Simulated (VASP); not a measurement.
# Y2Pb5 (a cell with a defect) in VASP: notebook, part 2 of 2

VASP 6.6.1.

## 5. Single point, PBE

Input file INCAR:

```
ALGO = Fast ; EDIFF = 1E-6
ENCUT = 520 ; GGA = PE
ISIF = 2 ; ISMEAR = 1
LASPH = T ; LCHARG = F
LREAL = F ; LWAVE = F
NBANDS = 55 ; NELM = 80
PREC = Accurate ; SIGMA = 0.15
```

Input file KPOINTS:

```
k-points
0
Gamma
  3 3 2
```

Input file POSCAR:

```
Y2Pb5
1.0
    4.8438790000      0.0000000000      0.0000000000
    0.0000000000      4.8438790000      0.0000000000
    0.0000000000      0.0000000000      9.6877580000
Y Pb
2 5
Direct
   -0.0009372654      0.0205174407      0.0113751809
   -0.0009490328     -0.0104393607      0.4960509955
   -0.0009451103      0.5174241553      0.2401049861
    0.4990667603      0.0212195639      0.2406672421
    0.4990646959      0.8578802237     -0.1909284893
   -0.0009471748      0.4453728097      0.7565149749
    0.4990537542      0.5011954262      0.5043950313
```

Potentials or basis: VASP PAW PBE potentials, release 64 (Y_sv, Pb_d).

Started as:

```bash
$ cat potpaw_PBE.64/Y_sv/POTCAR potpaw_PBE.64/Pb_d/POTCAR > POTCAR
$ mpirun -np 1 vasp_std > vasp.out
```

OUTCAR:

```text
EDIFF = 1E-6
   ENCUT = 520
   GGA = PE
   ISIF = 2
   ISMEAR = 1
   LASPH = T
   LREAL = F
   NELM = 80
   PREC = Accurate

 ion  position               nearest neighbor table
   1  0.999  0.021  0.011-   5 3.21   5 3.21   6 3.21   3 3.27   4 3.29   4 3.29   3 3.29   6 3.72

   2  0.999  0.990  0.496-   6 3.35   3 3.37   7 3.39   7 3.39   4 3.47   4 3.47   7 3.47   7 3.47
                             3 3.56   6 3.65   5 3.93   5 3.93
   3  0.999  0.517  0.240-   1 3.27   1 3.29   2 3.37   4 3.41   4 3.41   4 3.44   4 3.44   7 3.53
                             7 3.53   2 3.56
   4  0.499  0.021  0.241-   1 3.29   1 3.29   3 3.41   3 3.41   3 3.44   3 3.44   7 3.45   2 3.47
                             2 3.47   7 3.59
   5  0.499  0.858  0.809-   6 3.18   6 3.18   1 3.21   1 3.21   7 3.42   6 3.77   6 3.77   2 3.93
                             2 3.93
   6  0.999  0.445  0.757-   5 3.18   5 3.18   1 3.21   2 3.35   7 3.45   7 3.45   2 3.65   1 3.72
                             5 3.77   5 3.77
   7  0.499  0.501  0.504-   2 3.39   2 3.39   5 3.42   6 3.45   6 3.45   4 3.45   2 3.47   2 3.47
                             3 3.53   3 3.53   4 3.59

  LATTYP: Found a simple tetragonal cell.
[... 186 lines left out ...]

 k-point     1 :       0.0000    0.0000    0.0000
  band No.  band energies     occupation
      1     -38.0090      2.00000
      2     -37.9523      2.00000
      3     -17.9847      2.00000
      4     -17.9657      2.00000
      5     -17.9584      2.00000
      6     -17.9563      2.00000
[... 569 lines left out ...]
     54       7.7446     -0.00000
     55       8.0824     -0.00000

------------------------ aborting loop because EDIFF is reached ----------------------------------------

  FORCE on cell =-STRESS in cart. coord.  units (eV):
  Direction    XX          YY          ZZ          XY          YZ          ZX
  --------------------------------------------------------------------------------------
  -------------------------------------------------------------------------------------
  Total       -1.3615623     -1.5232162     -3.9168734     -0.0003356      0.7670482     -0.0000468
  in kB       -9.5970610    -10.7364885    -27.6083383     -0.0023654      5.4065896     -0.0003296
  external PRESSURE =     -15.9806293 kB  Pullay stress =       0.0000000 kB

 VOLUME and BASIS-vectors are now :
 -----------------------------------------------------------------------------
  energy-cutoff  :      520.00
  volume of cell :      227.31
      direct lattice vectors                 reciprocal lattice vectors
     4.843879000  0.000000000  0.000000000     0.206446115  0.000000000  0.000000000
     0.000000000  4.843879000  0.000000000     0.000000000  0.206446115  0.000000000
     0.000000000  0.000000000  9.687758000     0.000000000  0.000000000  0.103223057

 POSITION                                       TOTAL-FORCE (eV/Angst)
 -----------------------------------------------------------------------------------
      4.83934      0.09938      0.11020         0.000066     -0.177157      0.037930
      4.83928      4.79331      4.80562        -0.000005     -0.046050      0.125768
      4.83930      2.50634      2.32608         0.000043     -0.099156      0.055792
      2.41742      0.10278      2.33153        -0.000247     -0.023355      0.026443
      2.41741      4.15547      7.83809        -0.000147      0.451092     -0.471532
      4.83929      2.15733      7.32893         0.000224     -0.014801      0.170488
      2.41736      2.42773      4.88646         0.000066     -0.090573      0.055111
 -----------------------------------------------------------------------------------
    total drift:                                0.000571     -0.000274      0.000511

  FREE ENERGIE OF THE ION-ELECTRON SYSTEM (eV)
  ---------------------------------------------------
  free  energy   TOTEN  =       -32.4221333178 eV

  energy  without entropy=      -32.4262104782  energy(sigma->0) =      -32.42349237
```

OSZICAR:

```text
N       E                     dE             d eps       ncg     rms          rms(c)
DAV:   1     0.112173114933E+04    0.11217E+04   -0.43533E+04  1100   0.189E+03
DAV:   2     0.956053926109E+02   -0.10261E+04   -0.10069E+04  1100   0.536E+02
DAV:   3    -0.246722479074E+02   -0.12028E+03   -0.11782E+03  1386   0.216E+02
DAV:   4    -0.333741611267E+02   -0.87019E+01   -0.86265E+01  1728   0.524E+01
[... 24 lines left out ...]
RMM:  29    -0.324221274873E+02   -0.27911E-05   -0.31749E-05  1070   0.104E-02    0.156E-02
RMM:  30    -0.324221296756E+02   -0.21883E-05   -0.24292E-05  1072   0.729E-03    0.154E-02
RMM:  31    -0.324221311921E+02   -0.15165E-05   -0.16751E-05   948   0.605E-03    0.156E-02
RMM:  32    -0.324221324085E+02   -0.12165E-05   -0.13258E-05   823   0.496E-03    0.160E-02
RMM:  33    -0.324221333178E+02   -0.90922E-06   -0.97028E-06   894   0.512E-03
   1 F= -.32422133E+02 E0= -.32423492E+02  d E =0.407716E-02
```

stdout:

```text
POSCAR found type information on POSCAR Y Pb
 POSCAR found :  2 types and       7 ions
 scaLAPACK will be used
 LDA part: xc-table for (Slater+PW92), standard interpolation
 POSCAR, INCAR and KPOINTS ok, starting setup
 FFT: planning ... GRIDC
 FFT: planning ... GRID_SOFT
 FFT: planning ... GRID
 WAVECAR not read
 entering main loop
WARNING in EDDRMM: call to ZHEGV failed, returncode =   6  3     19
WARNING in EDDRMM: call to ZHEGV failed, returncode =   8  4      9
WARNING in EDDRMM: call to ZHEGV failed, returncode =   6  3     26
WARNING in EDDRMM: call to ZHEGV failed, returncode =   6  3     10
WARNING in EDDRMM: call to ZHEGV failed, returncode =   6  3     15
WARNING in EDDRMM: call to ZHEGV failed, returncode =   6  3     29
WARNING in EDDRMM: call to ZHEGV failed, returncode =   6  3     40
```

Run time: 5.2 min. Hardware: 1 thread of Intel Xeon Platinum 8488C (Sapphire Rapids), shared host; peak memory 0.35 GiB.

Results:

```yaml
Free_energy: -32.4221 eV
Pressure: -1.6 GPa
Largest_force: 0.653 eV/Å
Band_gap_on_the_k_mesh: none (metal or under the smearing width)
```

Forces in eV/Å, atoms in the order of the input:
```
Y    0.000 -0.177  0.038
Y    0.000 -0.046  0.126
Pb   0.000 -0.099  0.056
Pb   0.000 -0.023  0.026
Pb   0.000  0.451 -0.472
Pb   0.000 -0.015  0.170
Pb   0.000 -0.091  0.055
```

Caveat: the k mesh is coarse (spacing up to 0.43 Å⁻¹), so the values aren't converged. Spin-orbit coupling is left out, which matters for the levels of Pb.

## 6. Single point, PBE

Input file INCAR:

```
PREC = Accurate
ENCUT = 520
EDIFF = 1E-6
ISMEAR = 1
SIGMA = 0.15
LREAL = False
LASPH = True
NELM = 60
ALGO = Fast
ISIF = 2
LWAVE = False
LCHARG = True
GGA = PE
LELF = True
LVHAR = True
NBANDS = 55
```

Input file KPOINTS:

```
regular mesh
0
Gamma
  3 3 2
```

Input file POSCAR:

```
Y2Pb5
1.0
    4.8438790000      0.0000000000      0.0000000000
    0.0000000000      4.8438790000      0.0000000000
    0.0000000000      0.0000000000      9.6877580000
Y Pb
2 5
Direct
   -0.0011214153     -0.0035050421     -0.0004541815
   -0.0013705958     -0.0032921962      0.4994251508
   -0.0007634377      0.4966455603      0.2346085647
    0.4987333499     -0.0029018066      0.2346774145
    0.4987655555      0.9970752779     -0.2356162282
   -0.0007054264      0.4966230577      0.7643621981
    0.4987864065      0.4965154993      0.4995463347
```

Potentials or basis: VASP PAW PBE potentials, release 64 (Y_sv, Pb_d).

Started as:

```bash
$ cat potpaw_PBE.64/Y_sv/POTCAR potpaw_PBE.64/Pb_d/POTCAR > POTCAR
$ mpirun -np 1 vasp_std > vasp.out
```

Run time: 4.7 min. Hardware: 1 thread of Intel Xeon Platinum 8488C (Sapphire Rapids), shared host; peak memory 0.36 GiB.

It converged, with:

```
Free energy            : -32.8108 eV
Pressure               : -2.3 GPa
Largest force          : 0.013 eV/Å
Band gap on the k mesh : none (metal or under the smearing width)
```

Forces on the atoms (eV/Å):
```
Y    0.000  0.002 -0.001
Y    0.002 -0.002  0.002
Pb  -0.003  0.001  0.013
Pb   0.003 -0.003  0.010
Pb   0.002 -0.003 -0.012
Pb  -0.003  0.002 -0.012
Pb   0.000  0.003  0.000
```

Stress tensor (GPa, compression positive):
```
-1.81  0.00  0.00
 0.00 -1.81  0.00
 0.00  0.00 -3.25
```

Levels at points of the mesh, in eV from the Fermi level:
| k point | band 43 | band 44 | band 45 | band 46 | band 47 | band 48 | band 49 | band 50 |
| --- | --- | --- | --- | --- | --- | --- | --- | --- |
| (0.00, 0.00, 0.00) | -2.02 | -1.89 | -1.27 | 1.00 | 1.00 | 1.06 | 1.54 | 1.54 |
| (0.00, 0.00, 0.50) | -1.77 | -0.82 | -0.33 | -0.32 | 0.40 | 0.40 | 0.43 | 1.55 |

Caveat: the k mesh is coarse (spacing up to 0.43 Å⁻¹), so the values aren't converged.
